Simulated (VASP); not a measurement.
# LaPb3 (Pm-3m) in VASP: a series of runs

LaPb3 is run at these levels: PBEsol; tasks: electric field gradients.

Program: VASP 6.6.1. These are calculated values, not measurements. Logs are shortened: lines on timing, memory, paths and dates and some standing lists are left out, and cuts for length are marked.

## (1) The cell of the first run

Symmetry: Pm-3m, No. 221, cubic system. Conventional cell: a = 4.890 Å, b = 4.890 Å, c = 4.890 Å, α = 90.00°, β = 90.00°, γ = 90.00°. Within 4.5 Å of La (site symmetry m-3m) lie 12 Pb at 3.46 Å. Within 4.5 Å of Pb (site symmetry 4/mmm) lie 4 La at 3.46 Å and 8 Pb at 3.46 Å.

## (2) Electric field gradients, PBEsol (volume scaled by 0.99)

Contents of INCAR:

```
SYSTEM = LaPb3
PREC = Accurate
ENCUT = 520
EDIFF = 1E-8
ISMEAR = -1
SIGMA = 0.05
LREAL = .FALSE.
LASPH = .TRUE.
NELM = 60
ALGO = Normal
ISIF = 2
LWAVE = .FALSE.
LCHARG = .FALSE.
GGA = PS
LEFG = .TRUE.
NBANDS = 34
```

Contents of KPOINTS:

```
Automatic mesh
0
G
  7 7 7
  0 0 0
```

Contents of POSCAR:

```
LaPb3
1.0
    4.8895918507      0.0000000000      0.0000000000
    0.0000000000      4.8895918507      0.0000000000
    0.0000000000      0.0000000000      4.8895918507
La Pb
1 3
Direct
    0.0000000000      0.0000000000      0.0000000000
    0.0000000000      0.5000000000      0.5000000000
    0.5000000000      0.0000000000      0.5000000000
    0.5000000000      0.5000000000      0.0000000000
```

Potentials or basis: VASP PAW PBE potentials, release 64 (La, Pb_d).

Launch:

```bash
> cat potpaw_PBE.64/La/POTCAR potpaw_PBE.64/Pb_d/POTCAR > POTCAR
> mpirun -np 1 vasp_std > vasp.out
```

OUTCAR:

```text
SYSTEM = LaPb3
   PREC = Accurate
   ENCUT = 520
   EDIFF = 1E-8
   ISMEAR = -1
   LREAL = .FALSE.
   LASPH = .TRUE.
   NELM = 60
   ISIF = 2
   GGA = PS

 ion  position               nearest neighbor table
   1  0.000  0.000  0.000-   2 3.46   3 3.46   4 3.46   2 3.46   3 3.46   2 3.46   4 3.46   2 3.46
                             3 3.46   4 3.46   3 3.46   4 3.46
   2  0.000  0.500  0.500-   1 3.46   3 3.46   4 3.46   1 3.46   4 3.46   1 3.46   3 3.46   1 3.46
                             3 3.46   4 3.46   4 3.46   3 3.46
   3  0.500  0.000  0.500-   1 3.46   2 3.46   4 3.46   1 3.46   4 3.46   2 3.46   4 3.46   4 3.46
                             1 3.46   2 3.46   1 3.46   2 3.46
   4  0.500  0.500  0.000-   1 3.46   2 3.46   3 3.46   2 3.46   3 3.46   1 3.46   3 3.46   3 3.46
                             1 3.46   2 3.46   2 3.46   1 3.46

  LATTYP: Found a simple cubic cell.
 ALAT       =     4.8895918507

  Lattice vectors:

 A1 = (   4.8895918507,   0.0000000000,   0.0000000000)
 A2 = (   0.0000000000,   4.8895918507,   0.0000000000)
 A3 = (   0.0000000000,   0.0000000000,   4.8895918507)

Analysis of symmetry for initial positions (statically):
=====================================================================
 Subroutine PRICEL returns:
 Original cell was already a primitive cell.

 Routine SETGRP: Setting up the symmetry group for a
 simple cubic supercell.

 Subroutine GETGRP returns: Found 48 space group operations
 (whereof 48 operations were pure point group operations)
 out of a pool of 48 trial point group operations.

The static configuration has the point symmetry O_h .

Analysis of symmetry for dynamics (positions and initial velocities):
=====================================================================
 Subroutine PRICEL returns:
 Original cell was already a primitive cell.

 Routine SETGRP: Setting up the symmetry group for a
 simple cubic supercell.

 Subroutine GETGRP returns: Found 48 space group operations
 (whereof 48 operations were pure point group operations)
 out of a pool of 48 trial point group operations.

The dynamic configuration has the point symmetry O_h .

 Subroutine INISYM returns: Found 48 space group operations
[... 138 lines left out ...]
  ---------------------------------------------------
  free energy    TOTEN  =       -19.30985798 eV

  energy without entropy =      -19.29814949  energy(sigma->0) =      -19.30400373

 E-fermi :   8.2866     XC(G=0): -10.5730

 val. band max:        8.2365666162   @ k =   0.2857   0.2857   0.1429
 cond. band min:       8.3829021352   @ k =   0.4286   0.0000   0.0000
 fundamental gap:      0.1463355190
 Fermi energy:         8.2865725521

 k-point     1 :       0.0000    0.0000    0.0000
  band No.  band energies     occupation
      1     -24.6875      2.00000
      2      -8.7125      2.00000
      3      -8.7125      2.00000
      4      -8.7125      2.00000
      5      -8.6964      2.00000
      6      -8.5472      2.00000
[... 729 lines left out ...]
     33      10.2085      0.00000
     34      10.9934      0.00000

------------------------ aborting loop because EDIFF is reached ----------------------------------------

  FORCE on cell =-STRESS in cart. coord.  units (eV):
  Direction    XX          YY          ZZ          XY          YZ          ZX
  --------------------------------------------------------------------------------------
  -------------------------------------------------------------------------------------
  Total       -0.2752629     -0.2752629     -0.2752629      0.0000000      0.0000000     -0.0000000
  in kB       -3.7725972     -3.7725972     -3.7725972      0.0000000      0.0000000     -0.0000000
  external PRESSURE =      -3.7725972 kB  Pullay stress =       0.0000000 kB

 VOLUME and BASIS-vectors are now :
 -----------------------------------------------------------------------------
  energy-cutoff  :      520.00
  volume of cell :      116.90
      direct lattice vectors                 reciprocal lattice vectors
     4.889591851  0.000000000  0.000000000     0.204516048  0.000000000  0.000000000
     0.000000000  4.889591851  0.000000000     0.000000000  0.204516048  0.000000000
     0.000000000  0.000000000  4.889591851     0.000000000  0.000000000  0.204516048

 POSITION                                       TOTAL-FORCE (eV/Angst)
 -----------------------------------------------------------------------------------
      0.00000      0.00000      0.00000         0.000000      0.000000      0.000000
      0.00000      2.44480      2.44480         0.000000      0.000000      0.000000
      2.44480      0.00000      2.44480         0.000000      0.000000      0.000000
      2.44480      2.44480      0.00000         0.000000      0.000000      0.000000
 -----------------------------------------------------------------------------------
    total drift:                                0.000000      0.000000      0.000000

  FREE ENERGIE OF THE ION-ELECTRON SYSTEM (eV)
  ---------------------------------------------------
  free  energy   TOTEN  =       -19.3098579812 eV

  energy  without entropy=      -19.2981494869  energy(sigma->0) =      -19.30400373

 Electric field gradients (V/A^2)
---------------------------------------------------------------------
 ion       V_xx      V_yy      V_zz      V_xy      V_xz      V_yz
---------------------------------------------------------------------
   1      -0.000    -0.000    -0.000     0.000    -0.000     0.000
   2     341.740  -170.870  -170.870    -0.000    -0.000     0.000
   3    -170.870   341.740  -170.870    -0.000    -0.000     0.000
   4    -170.870  -170.870   341.740    -0.000    -0.000     0.000
---------------------------------------------------------------------

 Electric field gradients after diagonalization (V/A^2)
 (convention: |V_zz| > |V_xx| > |V_yy|)
----------------------------------------------------------------------
 ion       V_xx      V_yy      V_zz     asymmetry (V_yy - V_xx)/ V_zz
----------------------------------------------------------------------
   1      -0.000    -0.000    -0.000      -0.314
   2    -170.870  -170.870   341.740       0.000
   3    -170.870  -170.870   341.740       0.000
   4    -170.870  -170.870   341.740       0.000
----------------------------------------------------------------------

           NMR quadrupolar parameters

 Cq : quadrupolar parameter    Cq=e*Q*V_zz/h
 eta: asymmetry parameters     (V_yy - V_xx)/ V_zz
 Q  : nuclear electric quadrupole moment in mb (millibarn)
----------------------------------------------------------------------
 ion       Cq(MHz)       eta       Q (mb)
----------------------------------------------------------------------
   1      -0.000      -0.314       1.000
   2       0.826       0.000       1.000
   3       0.826       0.000       1.000
   4       0.826       0.000       1.000
----------------------------------------------------------------------
```

stdout:

```text
POSCAR found type information on POSCAR LaPb
 POSCAR found :  2 types and       4 ions
 scaLAPACK will be used
 -----------------------------------------------------------------------------
|                                                                             |
|                                                                             |
|     You enforced a specific xc type in the INCAR file but a different       |
|     I HOPE YOU KNOW WHAT YOU ARE DOING!                                     |
|                                                                             |
 -----------------------------------------------------------------------------

 LDA part: xc-table for (Slater+PW92), standard interpolation
 POSCAR, INCAR and KPOINTS ok, starting setup
 FFT: planning ... GRIDC
 FFT: planning ... GRID_SOFT
 FFT: planning ... GRID
 WAVECAR not read
 entering main loop
ion   1

ion   2

ion   3

ion   4
```

It took 2 min on 1 thread of Intel Xeon 6975P-C, shared host; peak memory 0.26 GiB.

Results:

```
Free energy : -19.3099 eV
Pressure    : -0.4 GPa
```

Electric field gradients, principal values (V/Å²):
```tsv
atom	least	middle	greatest (by size)
1 La	0.000	0.000	0.000
2 Pb	-170.870	-170.870	341.740
3 Pb	-170.870	-170.870	341.740
4 Pb	-170.870	-170.870	341.740
```

Caveat: without QUAD_EFG the Cq values of the log hold for a quadrupole moment of 1 mb, not for the nuclei; the PAW data sets were made with another functional, which shifts forces and pressure a little; spin-orbit coupling is left out, which moves the levels of the heavy elements.

## (3) Electric field gradients, PBEsol (volume scaled by 1.02)

Contents of INCAR:

```
  ALGO = Normal
  EDIFF = 1E-8
  ENCUT = 520
  GGA = PS
  ISIF = 2
  ISMEAR = -1
  LASPH = T
  LCHARG = F
  LEFG = T
  LREAL = F
  LWAVE = F
  NBANDS = 34
  NELM = 80
  PREC = Accurate
  SIGMA = 0.05
```

Contents of KPOINTS:

```
k-points
0
Gamma
  7 7 7
```

Contents of POSCAR:

```
LaPb3
1.0
    4.9384910131      0.0000000000      0.0000000000
    0.0000000000      4.9384910131      0.0000000000
    0.0000000000      0.0000000000      4.9384910131
La Pb
1 3
Direct
    0.0000000000      0.0000000000      0.0000000000
    0.0000000000      0.5000000000      0.5000000000
    0.5000000000      0.0000000000      0.5000000000
    0.5000000000      0.5000000000      0.0000000000
```

Potentials or basis: VASP PAW PBE potentials, release 64 (La, Pb_d).

Launch:

```bash
> cat potpaw_PBE.64/La/POTCAR potpaw_PBE.64/Pb_d/POTCAR > POTCAR
> mpirun -np 1 vasp_std > vasp.out
```

OUTCAR:

```text
EDIFF = 1E-8
   ENCUT = 520
   GGA = PS
   ISIF = 2
   ISMEAR = -1
   LASPH = T
   LREAL = F
   NELM = 80
   PREC = Accurate

 ion  position               nearest neighbor table
   1  0.000  0.000  0.000-   2 3.49   3 3.49   4 3.49   2 3.49   3 3.49   2 3.49   4 3.49   2 3.49
                             3 3.49   4 3.49   3 3.49   4 3.49
   2  0.000  0.500  0.500-   1 3.49   3 3.49   4 3.49   1 3.49   4 3.49   1 3.49   3 3.49   1 3.49
                             3 3.49   4 3.49   4 3.49   3 3.49
   3  0.500  0.000  0.500-   1 3.49   2 3.49   4 3.49   1 3.49   4 3.49   2 3.49   4 3.49   4 3.49
                             1 3.49   2 3.49   1 3.49   2 3.49
   4  0.500  0.500  0.000-   1 3.49   2 3.49   3 3.49   2 3.49   3 3.49   1 3.49   3 3.49   3 3.49
                             1 3.49   2 3.49   2 3.49   1 3.49

  LATTYP: Found a simple cubic cell.
 ALAT       =     4.9384910131
[... 965 lines left out ...]
   1       0.000    -0.000     0.000     0.000    -0.000    -0.000
   2     338.983  -169.492  -169.492    -0.000    -0.000     0.000
   3    -169.492   338.983  -169.492     0.000    -0.000     0.000
   4    -169.492  -169.492   338.983     0.000    -0.000     0.000
---------------------------------------------------------------------

 Electric field gradients after diagonalization (V/A^2)
 (convention: |V_zz| > |V_xx| > |V_yy|)
----------------------------------------------------------------------
 ion       V_xx      V_yy      V_zz     asymmetry (V_yy - V_xx)/ V_zz
----------------------------------------------------------------------
   1       0.000    -0.000     0.000      -0.208
   2    -169.492  -169.492   338.983       0.000
   3    -169.492  -169.492   338.983       0.000
   4    -169.492  -169.492   338.983       0.000
----------------------------------------------------------------------

           NMR quadrupolar parameters

 Cq : quadrupolar parameter    Cq=e*Q*V_zz/h
 eta: asymmetry parameters     (V_yy - V_xx)/ V_zz
 Q  : nuclear electric quadrupole moment in mb (millibarn)
----------------------------------------------------------------------
 ion       Cq(MHz)       eta       Q (mb)
----------------------------------------------------------------------
   1       0.000      -0.208       1.000
   2       0.820       0.000       1.000
   3       0.820       0.000       1.000
   4       0.820       0.000       1.000
----------------------------------------------------------------------
```

OSZICAR:

```text
N       E                     dE             d eps       ncg     rms          rms(c)
DAV:   1     0.640110503442E+03    0.64011E+03   -0.22958E+04  1376   0.216E+03
DAV:   2     0.882768922151E+02   -0.55183E+03   -0.53295E+03  1360   0.448E+02
DAV:   3    -0.120345452296E+02   -0.10031E+03   -0.98172E+02  1654   0.234E+02
[... 11 lines left out ...]
DAV:  15    -0.192859661021E+02    0.85331E-06   -0.84269E-06  2248   0.205E-02    0.507E-03
DAV:  16    -0.192859663772E+02   -0.27513E-06   -0.64953E-06  2064   0.140E-02    0.151E-03
DAV:  17    -0.192859665636E+02   -0.18641E-06   -0.54269E-07  2144   0.530E-03    0.323E-04
DAV:  18    -0.192859665954E+02   -0.31859E-07   -0.34738E-08  1736   0.120E-03    0.266E-04
DAV:  19    -0.192859666015E+02   -0.60190E-08   -0.11987E-08  1592   0.709E-04
   1 F= -.19285967E+02 E0= -.19279917E+02  d E =-.120984E-01
```

stdout:

```text
POSCAR found type information on POSCAR LaPb
 POSCAR found :  2 types and       4 ions
 scaLAPACK will be used
 -----------------------------------------------------------------------------
|                                                                             |
|                                                                             |
|     You enforced a specific xc type in the INCAR file but a different       |
|     I HOPE YOU KNOW WHAT YOU ARE DOING!                                     |
|                                                                             |
 -----------------------------------------------------------------------------

 LDA part: xc-table for (Slater+PW92), standard interpolation
 POSCAR, INCAR and KPOINTS ok, starting setup
 FFT: planning ... GRIDC
 FFT: planning ... GRID_SOFT
 FFT: planning ... GRID
 WAVECAR not read
 entering main loop
ion   1

ion   2

ion   3

ion   4
```

Run time: 2.7 min. Hardware: 1 thread of Intel Xeon 6975P-C, shared host; peak memory 0.29 GiB.

What came out:

```yaml
Free_energy: -19.2860 eV
Pressure: -1.9 GPa
```

Levels at points of the mesh, in eV from the Fermi level:
```csv
k point,band 24,band 25,band 26,band 27,band 28,band 29
"(0.00, 0.00, 0.00)",-2.33,-2.33,0.81,0.81,0.81,1.48
```

Electric field gradients, principal values (V/Å²):
```tsv
atom	least	middle	greatest (by size)
1 La	0.000	0.000	0.000
2 Pb	-169.492	-169.492	338.983
3 Pb	-169.492	-169.492	338.983
4 Pb	-169.492	-169.492	338.983
```

Caveat: without QUAD_EFG the Cq values of the log hold for a quadrupole moment of 1 mb, not for the nuclei; the PAW data sets were made with another functional, which shifts forces and pressure a little; spin-orbit coupling is left out, which moves the levels of the heavy elements.
